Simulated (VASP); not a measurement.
# GaPt (P2_13) in VASP: further runs, part 2 of 2

VASP 6.6.1. Earlier steps stand in the parts before.

**4. Single point, PBEsol**

This run uses another cell than the first one, of 14.61 Å³/atom.

Input file INCAR:

```
PREC     = Accurate       # precision mode
ENCUT    = 520            # plane-wave cutoff, eV
EDIFF    = 1E-6           # SCF threshold, eV
ISMEAR   = 1              # smearing method
SIGMA    = 0.15           # smearing width, eV
LREAL    = False          # projectors in reciprocal space
LASPH    = True           # aspherical terms in the spheres
NELM     = 100            # most SCF steps
ALGO     = Normal         # electronic algorithm
ISIF     = 2              # what is computed and relaxed
LWAVE    = False          # write WAVECAR
LCHARG   = True           # write CHGCAR
GGA      = PS             # functional
LELF     = True           # ELF
LVHAR    = True         
NBANDS   = 56             # bands
```

Input file KPOINTS:

```
Automatic mesh
0
Gamma
  6 6 6
```

Input file POSCAR:

```
GaPt
1.0
    4.8888363201      0.0000000000      0.0000000000
    0.0000000000      4.8888363201      0.0000000000
    0.0000000000      0.0000000000      4.8888363201
Ga Pt
4 4
Direct
    0.0929800000      0.0929800000      0.0929800000
    0.4070200000      0.9070200000      0.5929800000
    0.9070200000      0.5929800000      0.4070200000
    0.5929800000      0.4070200000      0.9070200000
    0.3994300000      0.3994300000      0.3994300000
    0.1005700000      0.6005700000      0.8994300000
    0.6005700000      0.8994300000      0.1005700000
    0.8994300000      0.1005700000      0.6005700000
```

Potentials or basis: VASP PAW PBE potentials, release 64 (Ga_d, Pt).

Launch:

```bash
$ cat potpaw_PBE.64/Ga_d/POTCAR potpaw_PBE.64/Pt/POTCAR > POTCAR
$ mpirun -np 1 vasp_std > vasp.out
```

OUTCAR:

```text
PREC = Accurate
   ENCUT = 520
   EDIFF = 1E-6
   ISMEAR = 1
   LREAL = False
   LASPH = True
   NELM = 100
   ISIF = 2
   GGA = PS

 ion  position               nearest neighbor table
   1  0.093  0.093  0.093-   6 2.59   7 2.59   8 2.59   5 2.59   6 2.66   8 2.66   7 2.66
   2  0.407  0.907  0.593-   5 2.59   7 2.59   8 2.59   6 2.59   7 2.66   5 2.66   8 2.66
   3  0.907  0.593  0.407-   5 2.59   6 2.59   8 2.59   7 2.59   8 2.66   6 2.66   5 2.66
   4  0.593  0.407  0.907-   5 2.59   6 2.59   7 2.59   8 2.59   6 2.66   5 2.66   7 2.66
   5  0.399  0.399  0.399-   2 2.59   3 2.59   4 2.59   1 2.59   2 2.66   4 2.66   3 2.66   6 3.01
                             7 3.01   8 3.01   6 3.01   7 3.01   8 3.01
   6  0.101  0.601  0.899-   1 2.59   3 2.59   4 2.59   2 2.59   3 2.66   1 2.66   4 2.66   8 3.01
                             5 3.01   5 3.01   8 3.01   7 3.01   7 3.01
   7  0.601  0.899  0.101-   1 2.59   2 2.59   4 2.59   3 2.59   4 2.66   2 2.66   1 2.66   8 3.01
                             5 3.01   8 3.01   5 3.01   6 3.01   6 3.01
   8  0.899  0.101  0.601-   1 2.59   2 2.59   3 2.59   4 2.59   2 2.66   1 2.66   3 2.66   7 3.01
                             5 3.01   7 3.01   6 3.01   6 3.01   5 3.01

  LATTYP: Found a simple cubic cell.
 ALAT       =     4.8888363201

  Lattice vectors:

 A1 = (   4.8888363201,   0.0000000000,   0.0000000000)
 A2 = (   0.0000000000,   4.8888363201,   0.0000000000)
 A3 = (   0.0000000000,   0.0000000000,   4.8888363201)

Analysis of symmetry for initial positions (statically):
=====================================================================
 Subroutine PRICEL returns:
 Original cell was already a primitive cell.

 Routine SETGRP: Setting up the symmetry group for a
 simple cubic supercell.

 Subroutine GETGRP returns: Found 12 space group operations
 (whereof  3 operations were pure point group operations)
[... 150 lines left out ...]
  volume/ion in A,a.u.               =      14.61        98.57
  Fermi-wavevector in a.u.,A,eV,Ry     =   1.511699  2.856697 31.092487  2.285233
  Thomas-Fermi vector in A             =   2.621721
   LORBIT       =      0    0 simple, 1 ext, 2 COOP (PROOUT), +10 PAW based schemes
   GGA     = PS    functional components
   LHFCALC =     F    Hartree Fock is set to
   AEXX    =    0.0000 exact exchange contribution
   IVDW    =     0    specifies the selected vdW correction
   LEPSILON=     F    determine dielectric tensor
   LRPA    =     F    only Hartree local field effects (RPA)
 non-spin polarized calculation
 Methfessel and Paxton  Order N= 1 SIGMA  =   0.15
  energy-cutoff  :      520.00
  volume of cell :      116.85
 maximum number of plane-waves:      3178
   NGX = 19   NGY = 19   NGZ = 19

 number of electron      91.9999968 magnetization

 Free energy of the ion-electron system (eV)
  ---------------------------------------------------
  ext. energy  EPLUGINS =         0.00000000
  ---------------------------------------------------
  free energy    TOTEN  =       -46.55121460 eV

  energy without entropy =      -46.54781542  energy(sigma->0) =      -46.55008154

 E-fermi :   9.8910     XC(G=0): -13.1494

 val. band max:        9.8778723347   @ k =   0.1667   0.1667   0.1667
 cond. band min:       9.9095095658   @ k =   0.1667   0.1667   0.0000
 fundamental gap:      0.0316372311
 Fermi energy:         9.8910333618

 k-point     1 :       0.0000    0.0000    0.0000
  band No.  band energies     occupation
      1      -5.2022      2.00000
      2      -5.2022      2.00000
      3      -5.2022      2.00000
      4      -5.1852      2.00000
      5      -5.1852      2.00000
      6      -5.1852      2.00000
[... 1405 lines left out ...]
     55      16.9409      0.00000
     56      16.9409      0.00000

------------------------ aborting loop because EDIFF is reached ----------------------------------------

  FORCE on cell =-STRESS in cart. coord.  units (eV):
  Direction    XX          YY          ZZ          XY          YZ          ZX
  --------------------------------------------------------------------------------------
  -------------------------------------------------------------------------------------
  Total        1.2633039      1.2633039      1.2633039     -0.0000000     -0.0000000      0.0000000
  in kB       17.3221550     17.3221550     17.3221550     -0.0000000     -0.0000000      0.0000000
  external PRESSURE =      17.3221550 kB  Pullay stress =       0.0000000 kB

 VOLUME and BASIS-vectors are now :
 -----------------------------------------------------------------------------
  energy-cutoff  :      520.00
  volume of cell :      116.85
      direct lattice vectors                 reciprocal lattice vectors
     4.888836320  0.000000000  0.000000000     0.204547654  0.000000000  0.000000000
     0.000000000  4.888836320  0.000000000     0.000000000  0.204547654  0.000000000
     0.000000000  0.000000000  4.888836320     0.000000000  0.000000000  0.204547654

 POSITION                                       TOTAL-FORCE (eV/Angst)
 -----------------------------------------------------------------------------------
      0.45456      0.45456      0.45456         0.022905      0.022905      0.022905
      1.98985      4.43427      2.89898        -0.022905     -0.022905      0.022905
      4.43427      2.89898      1.98985        -0.022905      0.022905     -0.022905
      2.89898      1.98985      4.43427         0.022905     -0.022905     -0.022905
      1.95275      1.95275      1.95275        -0.016258     -0.016258     -0.016258
      0.49167      2.93609      4.39717         0.016258      0.016258     -0.016258
      2.93609      4.39717      0.49167         0.016258     -0.016258      0.016258
      4.39717      0.49167      2.93609        -0.016258      0.016258      0.016258
 -----------------------------------------------------------------------------------
    total drift:                                0.000001      0.000000      0.000000

  FREE ENERGIE OF THE ION-ELECTRON SYSTEM (eV)
  ---------------------------------------------------
  free  energy   TOTEN  =       -46.5512146026 eV

  energy  without entropy=      -46.5478154247  energy(sigma->0) =      -46.55008154
```

stdout:

```text
POSCAR found type information on POSCAR GaPt
 POSCAR found :  2 types and       8 ions
 scaLAPACK will be used
 -----------------------------------------------------------------------------
|                                                                             |
|                                                                             |
|     You enforced a specific xc type in the INCAR file but a different       |
|     I HOPE YOU KNOW WHAT YOU ARE DOING!                                     |
|                                                                             |
 -----------------------------------------------------------------------------

 LDA part: xc-table for (Slater+PW92), standard interpolation
 POSCAR, INCAR and KPOINTS ok, starting setup
 FFT: planning ... GRIDC
 FFT: planning ... GRID_SOFT
 FFT: planning ... GRID
 WAVECAR not read
 entering main loop
```

Wall time 2.2 min (1 thread of Intel Xeon Platinum 8259CL at 2.50GHz (Skylake/Cascade Lake), shared host); peak memory 0.28 GiB.

Results:

| Property | Result |
| --- | --- |
| Free energy | -46.5512 eV |
| Pressure | 1.7 GPa |
| Largest force | 0.040 eV/Å |
| Band gap on the k mesh | zero (bands 46 and 47 overlap by 1.20 eV) |

Forces in eV/Å, atoms in the order of the input:
```
Ga   0.023  0.023  0.023
Ga  -0.023 -0.023  0.023
Ga  -0.023  0.023 -0.023
Ga   0.023 -0.023 -0.023
Pt  -0.016 -0.016 -0.016
Pt   0.016  0.016 -0.016
Pt   0.016 -0.016  0.016
Pt  -0.016  0.016  0.016
```

Caveat: the PAW data sets were made with another functional, which shifts forces and pressure a little; spin-orbit coupling is left out, which moves the levels of the heavy elements.

**5. Summary**

| cell | gap on the mesh (eV) | pressure (GPa) | largest force (eV/Å) |
| --- | --- | --- | --- |
| a = 4.821 Å, 8 atoms | none | 11.4 | 0.11 |
| a = 4.855 Å, 8 atoms | none | 6.3 | 0.07 |
| a = 4.889 Å, 8 atoms | none | 1.7 | 0.04 |

Alike in all rows: task single point; level PBEsol; potentials or basis VASP PAW PBE potentials, release 64 (Ga_d, Pt); no spin polarisation; k mesh 6 × 6 × 6; cutoff (eV) 520; smearing methfessel-paxton 0.15 eV.

Caveats: the PAW data sets were made with another functional, which shifts forces and pressure a little; spin-orbit coupling is left out, which moves the levels of the heavy elements; the cell stands under pressure (at least some runs).

Total energies depend on the potentials used, so only differences within one code and one set of settings carry meaning.

The gap in the log of VASP goes by the Fermi energy; the results here count the filled bands.